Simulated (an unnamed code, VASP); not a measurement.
# HCl in two plane-wave programs, part 2 of 2

Wanted: the spread between two codes on one cell, functional and k mesh. The cell is taken from a series of runs on this material, whose earlier steps may have relaxed, scaled, displaced or heated it; both programs get it as it stands.

VASP 6.6.1 and the unnamed code.

So far: Starting point; VASP: zone-centre phonons, PBEsol.

### Step 3. The unnamed code: zone-centre phonons, PBEsol

Level of this step: the unnamed code beside VASP: Kohn-Sham DFT, plane waves, PBEsol (unnamed code).

The unnamed code runs on its default PAW (the set named soft_2) files.

The same cell, functional and mesh now go to the unnamed code, which takes its cutoff from its data sets.

Contents of input.yaml:

```yaml
crystal:
  lattice:
    - [-1.9575705851, 1.9575529552, 2.6499762445]
    - [1.9575705851, -1.9575529552, 2.6499762445]
    - [1.9575705851, 1.9575529552, -2.6499762445]
  atoms:
    - { symbol: H, position: [0.7114147213, 0.7114147213, 0.0] }
    - { symbol: Cl, position: [0.9565852787, 0.9565852787, 0.0] }
kpoints:
  mp_grid: { grid: [8, 8, 8] }
hamiltonian:
  xc: pbesol
scf:
  occupations: { method: fixed }
output:
  eigenvalues: true
phonons:
  method: dfpt
  qmesh: [4, 4, 4]
  temperatures: { t_max: 1000, t_step: 50 }
  qpath:
    path:
      - [[0.0, 0.0, 0.0], [-2.25e-06, 2.25e-06, 0.5], [0.24999775, 0.25000225, 0.25], [-1.13e-06, 0.50000113, 1.13e-06], [0.0, 0.0, 0.0], [0.5, 0.5, -0.5], [0.3864223, 0.6135777, -0.3864223]]
      - [[-0.38642455, 0.38642455, 0.38642455], [0.0, 0.0, 0.0]]
      - [[-2.25e-06, 2.25e-06, 0.5], [-0.27284788, 0.27284788, 0.50000123]]
      - [[0.49999898, 0.50000102, -0.27284562], [0.5, 0.5, -0.5]]
    npoints: 10
  non_analytic_term:
    high_frequency_dielectric_tensor: [[2.1973, 0.0, 0.0], [0.0, 2.1973, 0.0], [0.0, 0.0, 2.2626]]
    born_effective_charges:
      - { species: H, tensor: [[0.3033, 0.0, 0.0], [0.0, 0.3033, 0.0], [0.0, 0.0, 0.4354]] }
      - { species: Cl, tensor: [[-0.3033, 0.0, 0.0], [0.0, -0.3033, 0.0], [0.0, 0.0, -0.4354]] }
    source: "zone-centre run at this cell"
```

Command:

```sh
> dft run input.yaml --threads 4 --pin off --max-ram 7168MiB --backend cpu --events-out ev --progress --plain --runs-dir out
```

Numbers of over 12 decimals in the logs are rounded to 6 here.

The log of the run:

```text
Warning: 4 symmetry operations that the atoms keep within the bar at which the run's group was sought (crystal.symmetry.tolerance 1.0e-5, or twice it) were not taken beside the 4 unitary ones that the detection took (of a slab, those that keep its plane). If the more symmetric cell is meant, write the vectors of crystal.lattice to more decimals, or, with the positions in fractional coordinates, give it by lengths and [...]
Warning: phonons: the dynamical matrix that this run interpolates holds no multipole term above the dipole-dipole one, and a site of this crystal is no centre of inversion, so its interpolated transverse optical and acoustic branches and sound speeds can stay off near Gamma, and the density of states and the thermodynamics with them. What a run solves at a wave vector of phonons.qpoints, Gamma apart, where the deck admits one, is free of this, and under fd what a larger phonons.supercell samples
Engine: dft, aarch64-unknown-linux-gnu
Pseudopotentials: kind: paw
Pseudopotential: H, paw, valence charge 1, recommended cutoff 420 eV (normal), H.paw
Pseudopotential: Cl, paw, valence charge 7, recommended cutoff 420 eV (normal), Cl.paw
Functional definition: PBEsol
  exchange = pbesol_x
  correlation = pbesol_c
Crystal: 2 atoms, lattice volume = 40.619 Å³
Basis set: ecut = 420 eV, 821 PW (Γ), exchange–correlation on 54×54×54 points (8 copies of the dense FFT grid, shifted against one another)
Bands: 8, of which v1, the nominal top of the filled ones, is band 4 counted from 1 (3 counted from 0)
Symmetry: 4 space group operations
k-points: 95 of 512 (time reversal used)
Non-local potential: H, projectors of the file, l = 0: 2, l = 1: 1
Non-local potential: Cl, projectors of the file, l = 0: 2, l = 1: 2, l = 2: 2
PAW form: soft (Blöchl's): semilocal exchange-correlation on the pseudo side does not see the compensation charge
PAW frozen core: Cl, regenerated for the run's functional, and the local potential with it (the file was generated under x = pbe(κ = 0.804, μ = 0.219515), c = pbe(β = 0.066725))
PAW one-centre angular grid: H, 110 points (default); XC on 64 Gauss nodes
PAW one-centre angular grid: Cl, 110 points (default); XC on 64 Gauss nodes
Initial density: superposition of atomic densities (neutral atoms: chi_scale 0, normalization atom), corrected by the library's trained network
Initial wavefunctions: pseudopotential atomic-orbital guess
Functional: x = pbesol(κ = 0.804, μ = 0.123457), c = pbesol(β = 0.046)
SCF iter   1: F=—  HF=-1077.365120 eV  |F-HF|=—  |Δ(HF+E_count)|=         —  Δρ=3.63e-3  dr2=3.52e-3  ethr=1.77e-3  ⟨swp⟩=4.9  Hψ=5391  notcnv=0  defer=182
preconditioner: auto → none  [insulator: Δε(μ)=5.053 eV  Ē_g=14.750 eV  n_scr=8 (ndim 8)  ℏωp=16.5 eV  f_vac=0.035  ε∞_Penn≈2.2]
SCF iter   2: F=—  HF=-1077.364644 eV  |F-HF|=—  |Δ(HF+E_count)|=   4.77e-4  Δρ=1.47e-3  dr2=4.16e-4  ethr=4.40e-5  ⟨swp⟩=3.0  Hψ=2018  notcnv=0  defer=190
SCF iter   3: F=—  HF=-1077.364762 eV  |F-HF|=—  |Δ(HF+E_count)|=   1.18e-4  Δρ=3.25e-4  dr2=2.45e-5  ethr=5.20e-6  ⟨swp⟩=3.0  Hψ=1330  notcnv=0  defer=190
SCF iter   4: F=—  HF=-1077.364769 eV  |F-HF|=—  |Δ(HF+E_count)|=   7.58e-6  Δρ=7.27e-5  dr2=8.53e-7  ethr=3.06e-7  ⟨swp⟩=2.1  Hψ=1045  notcnv=0  defer=75
SCF iter   5: F=—  HF=-1077.364771 eV  |F-HF|=—  |Δ(HF+E_count)|=   1.72e-6  Δρ=2.01e-5  dr2=6.40e-8  ethr=1.07e-8  ⟨swp⟩=2.6  Hψ=1157  notcnv=0
SCF iter   6: F=—  HF=-1077.364771 eV  |F-HF|=—  |Δ(HF+E_count)|=   8.27e-8  Δρ=2.54e-6  dr2=2.62e-9  ethr=8.00e-10  ⟨swp⟩=2.4  Hψ=1148  notcnv=0
SCF iter   7: F=—  HF=-1077.364771 eV  |F-HF|=—  |Δ(HF+E_count)|=   1.11e-9  Δρ=4.93e-7  dr2=3.95e-11  ethr=3.28e-11  ⟨swp⟩=2.7  Hψ=1253  notcnv=0
SCF iter   8: F=-1077.364771 eV  HF=-1077.364771 eV  |F-HF|=0.00e0  |Δ(HF+E_count)|=  1.33e-10  Δρ=5.22e-8  dr2=8.80e-13  ethr=1.00e-12  ⟨swp⟩=8.0  Hψ=4613  notcnv=0
SCF 1 converged in 8 iterations: F = -1077.364771 eV  dr2 = 8.80e-13
  greatest PAW one-centre occupation: 0.906 electrons in one spin orbital (limit 2), on the Cl atom at site 1 (counted from 0), in its partial waves of l = 0
NSCF: frozen V_eff on 95 k-points
NSCF: frozen V_eff on 95 k-points
DFPT response loops at q = (0, 0, 0) (fractional): preconditioner auto → none (the input reference at scf.mixing.eps_inf says where Resta's filter doesn't serve); β = 0.50; Broyden in place of MSR1
NSCF: frozen V_eff on 576 k-points
DFPT response loops at q = (0, 0, 0.25) (fractional): mixed as the last ones told, above
NSCF: frozen V_eff on 300 k-points
DFPT response loops at q = (0, 0, -0.5) (fractional): mixed as the last ones told, above
NSCF: frozen V_eff on 576 k-points
DFPT response loops at q = (0, 0.25, 0) (fractional): mixed as the last ones told, above
NSCF: frozen V_eff on 1024 k-points
DFPT response loops at q = (0, 0.25, 0.25) (fractional): mixed as the last ones told, above
NSCF: frozen V_eff on 1024 k-points
DFPT response loops at q = (0, 0.25, -0.5) (fractional): mixed as the last ones told, above
NSCF: frozen V_eff on 576 k-points
DFPT response loops at q = (0, 0.25, -0.25) (fractional): mixed as the last ones told, above
NSCF: frozen V_eff on 300 k-points
DFPT response loops at q = (0, -0.5, 0) (fractional): mixed as the last ones told, above
NSCF: frozen V_eff on 1024 k-points
[...]
DFPT response loops at q = (0.25, -0.25, -0.5) (fractional): mixed as the last ones told, above
NSCF: frozen V_eff on 328 k-points
DFPT response loops at q = (0.25, -0.25, -0.25) (fractional): mixed as the last ones told, above
NSCF: frozen V_eff on 190 k-points
DFPT response loops at q = (-0.5, -0.5, -0.5) (fractional): mixed as the last ones told, above
SCF converged after 8 iterations
Free energy (F): -1077.364771 eV
Harris-Foulkes:  -1077.364771 eV  (|F-HF|=0.00e0)
Internal energy: -1077.364771 eV  (E = F + TS)
E sigma→0 (E₀):  -1077.364771 eV
Fermi energy:    -1.627223 eV
--- Per-component energies (eV) ---
  E_band       = -52.362302
  E_kinetic    = 172.459546
  E_local      = -320.340862  (includes V_loc(G=0)·N_el)
  E_nonlocal   = 30.633148
  E_hartree    = 96.905366
  E_xc         = -113.455316
  E_vxc        = -131.016005  (∫ρ·V_xc dr)
  E_paw        = -642.291959  (= ΣΔE_a)
  E_vpaw       = 2.092122  (= ΣTr[D̂ρ^β])
  E_aug_tail   = -0.000983  (compensation charges beyond the density's cutoff)
  E_ewald      = -301.352143
  E_core_change = 0.078432  (= ΣΔE_core)
  E_smearing   = -0.000000  (= −TS)
  E_closure    = 0.000000  (closes the sum)
  Σ components = -1077.364771   (vs F -1077.364771, Δ=0.00e0)
--- Band table (eV; the first three rows and the last of 95) ---
  k-point 0: bands = ["-15.7505", "-5.2689", "-1.6272", "-1.6272", "3.4340", "8.6017", "10.0217", "10.0218"]
  k-point 1: bands = ["-15.6949", "-5.3545", "-1.9835", "-1.7006", "3.9035", "8.6401", "9.3903", "10.4195"]
  k-point 2: bands = ["-15.5576", "-5.5535", "-2.6486", "-1.8722", "4.5235", "8.3672", "9.0206", "11.3989"]
  k-point 94: bands = ["-15.2480", "-6.6246", "-2.3581", "-2.3580", "3.9321", "7.9616", "10.8424", "14.0875"]
--- Phonons (Γ-DFPT): 6 representative perturbations + reference (Σ response iterations 22) ---
  ASR residual: 4.246e-5 → 0.000e0 eV/Å²; symmetrization residual: 6.007e-7 eV/Å²
  ASR residual per site (eV/Å²): 7.91e-6 4.25e-5
  Γ frequencies (cm⁻¹): 0.00 0.00 0.00 187.36 187.37 2786.35
--- Phonons (arbitrary-q DFPT): 18 irreducible q on the 4×4×4 mesh ---
  q = [0.0000, 0.0000, 0.0000] (star 1, of the zone-centre solve; hermiticity 4.29e-8, symmetrization 1.73e-15): -0.00 0.00 0.00 187.36 187.37 2786.35
  q = [0.0000, 0.0000, 0.2500] (star 4, 6 solved perturbations on 288 of 512 k-point pairs; hermiticity 4.34e-8, symmetrization 7.37e-15): -47.72 41.91 43.94 129.59 241.32 2789.55
  q = [0.0000, 0.0000, -0.5000] (star 2, 6 solved perturbations on 150 of 512 k-point pairs; hermiticity 3.83e-8, symmetrization 6.47e-15): -244.25 58.77 61.10 75.44 286.86 2793.46
  q = [0.0000, 0.2500, 0.0000] (star 4, 6 solved perturbations on 288 of 512 k-point pairs; hermiticity 4.27e-8, symmetrization 5.89e-15): -27.69 38.53 52.68 113.13 269.91 2794.59
  q = [0.0000, 0.2500, 0.2500] (star 8, 6 solved perturbations on 512 of 512 k-point pairs: no pair is spared here; hermiticity 4.24e-8, symmetrization 0.00e0): -152.89 50.36 58.15 74.14 233.67 2794.54
  q = [0.0000, 0.2500, -0.5000] (star 8, 6 solved perturbations on 512 of 512 k-point pairs: no pair is spared here; hermiticity 4.04e-8, symmetrization 0.00e0): -152.89 50.36 58.15 74.15 233.67 2794.54
  q = [0.0000, 0.2500, -0.2500] (star 4, 6 solved perturbations on 288 of 512 k-point pairs; hermiticity 4.19e-8, symmetrization 3.64e-15): -27.69 38.53 52.69 113.13 269.90 2794.59
  q = [0.0000, -0.5000, 0.0000] (star 2, 6 solved perturbations on 150 of 512 k-point pairs; hermiticity 4.60e-8, symmetrization 7.65e-15): -100.17 42.00 55.56 74.89 280.47 2796.07
  q = [0.0000, -0.5000, 0.2500] (star 8, 6 solved perturbations on 512 of 512 k-point pairs: no pair is spared here; hermiticity 3.76e-8, symmetrization 0.00e0): -67.39 41.32 65.89 90.79 188.60 2797.71
  q = [0.0000, -0.5000, -0.5000] (star 2, 6 solved perturbations on 150 of 512 k-point pairs; hermiticity 4.19e-8, symmetrization 1.00e-14): -100.17 42.00 55.56 74.89 280.47 2796.07
  q = [0.2500, 0.2500, 0.2500] (star 2, 6 solved perturbations on 140 of 512 k-point pairs; hermiticity 3.51e-8, symmetrization 1.73e-14): 18.41 18.43 61.79 130.15 130.16 2794.84
  q = [0.2500, 0.2500, -0.2500] (star 2, 6 solved perturbations on 164 of 512 k-point pairs; hermiticity 4.19e-8, symmetrization 9.01e-15): -116.08 -116.08 52.72 52.72 71.39 2808.21
  q = [0.2500, -0.5000, -0.5000] (star 4, 6 solved perturbations on 288 of 512 k-point pairs; hermiticity 3.90e-8, symmetrization 4.74e-15): -190.27 -109.19 39.29 60.61 101.22 2803.77
  q = [0.2500, -0.5000, -0.2500] (star 4, 6 solved perturbations on 288 of 512 k-point pairs; hermiticity 4.41e-8, symmetrization 9.57e-15): -190.27 -109.19 39.29 60.61 101.22 2803.77
  q = [0.2500, -0.2500, 0.2500] (star 2, 6 solved perturbations on 164 of 512 k-point pairs; hermiticity 3.89e-8, symmetrization 6.62e-15): -125.67 26.36 35.31 64.70 189.31 2794.28
  q = [0.2500, -0.2500, -0.5000] (star 4, 6 solved perturbations on 288 of 512 k-point pairs; hermiticity 4.18e-8, symmetrization 2.31e-15): -244.21 -20.59 52.97 61.76 141.93 2800.27
  q = [0.2500, -0.2500, -0.2500] (star 2, 6 solved perturbations on 164 of 512 k-point pairs; hermiticity 4.78e-8, symmetrization 2.31e-15): -125.67 26.36 35.31 64.69 189.31 2794.28
  q = [-0.5000, -0.5000, -0.5000] (star 1, 6 solved perturbations on 95 of 512 k-point pairs; hermiticity 4.02e-8, symmetrization 4.31e-15): -245.65 -245.65 43.24 43.24 96.28 2811.15
  sum rule: each row above includes the acoustic sum rule's correction from the zone centre's row sums; it moved no ω² by more than (1.46 cm⁻¹)²
  mesh force constants: q→R imaginary residual 0.00e0; ASR residual 4.246e-5 → 0.000e0 eV/Å²; symmetrization residual 1.443e-15 eV/Å²
  interpolated dispersion: 95 rows × 6 modes
  density of states and harmonic sums: on the 20×20×24 q-mesh, interpolated from the force constants of a 4×4×4 supercell (with the dipole–dipole term of supplied tensors)
  largest difference from the sums on the solved wave vectors: F 3.47e-2 eV, S 4.67e-5 and C_V 1.19e-5 eV/K
  zero-point energy: 0.196954 eV/cell   skipped modes (ω ≤ 0): 4772, of them read as no rigid motion or as one in doubt: 4769 (1.096e0 modes/cell left out, lowest -246.89 cm⁻¹)   left out of the sums: 1.83e-1 of the cell's modes: C_V's classical limit lies that fraction below 3 k_B per atom; for a crystal, a wire or a layer, F and S can be off by more, and a phonons.interpolated_qmesh denser along its periods is the remedy for the sampling
```

Wall time 2.2 min (4 threads of Arm Neoverse V2, shared host); peak memory 0.63 GiB.

### Step 4. Comparison

Known differences besides the potentials themselves: fixed occupations in the unnamed code, narrow Gaussian smearing in VASP; VASP's run holds the zone centre alone; the cutoff is 420 eV in the unnamed code and 500 eV in VASP; the unnamed code makes its cores anew for this functional, VASP keeps those of its PBE data sets. Total energies have different zeros and are not compared.

Both answers:

```csv
quantity,unnamed code,VASP,difference
optical mode 1 to 2 (cm⁻¹),187.4,237.8,-21.22 %
optical mode 3 (cm⁻¹),2786.3,2772.1,+0.52 %
```

Modes are paired by rising frequency, not by their patterns, so a pair may set unlike modes beside each other; they are those without the splitting of longitudinal modes.

### Step 5. Outcome

| Item | Value |
| --- | --- |
| r.m.s. difference of the optical zone-centre modes, each program's sorted by frequency (zone-centre phonons, PBEsol) | 42 cm⁻¹ |
| difference in optical mode 1 to 2 (zone-centre phonons, PBEsol) | -21.2 % |

In words: The r.m.s. difference of the optical zone-centre modes, each program's sorted by frequency is 42 cm⁻¹ (zone-centre phonons, PBEsol). Among the rows given in per cent, the largest difference of the zone-centre phonons, PBEsol pair is in optical mode 1 to 2, -21.2 %. What causes the difference of the zone-centre phonons, PBEsol pair stays open here. How closely two codes agree says nothing of how well the functional describes the real material.

[Lines on the potential files, build, host, timing and source positions are cut from VASP's logs without a mark.]

[Logs are printed without paths, hosts, clocks, repeated set-up lines and the standing remarks that a program may print on its own settings, such as how far it seeks lower states.]

[Hosts, paths, dates, database ids (printed as entryN), source tags and the programs' standing remarks are cut or masked in the printed files.]

[VASP runs that did not converge can be left out without a line of their own.]
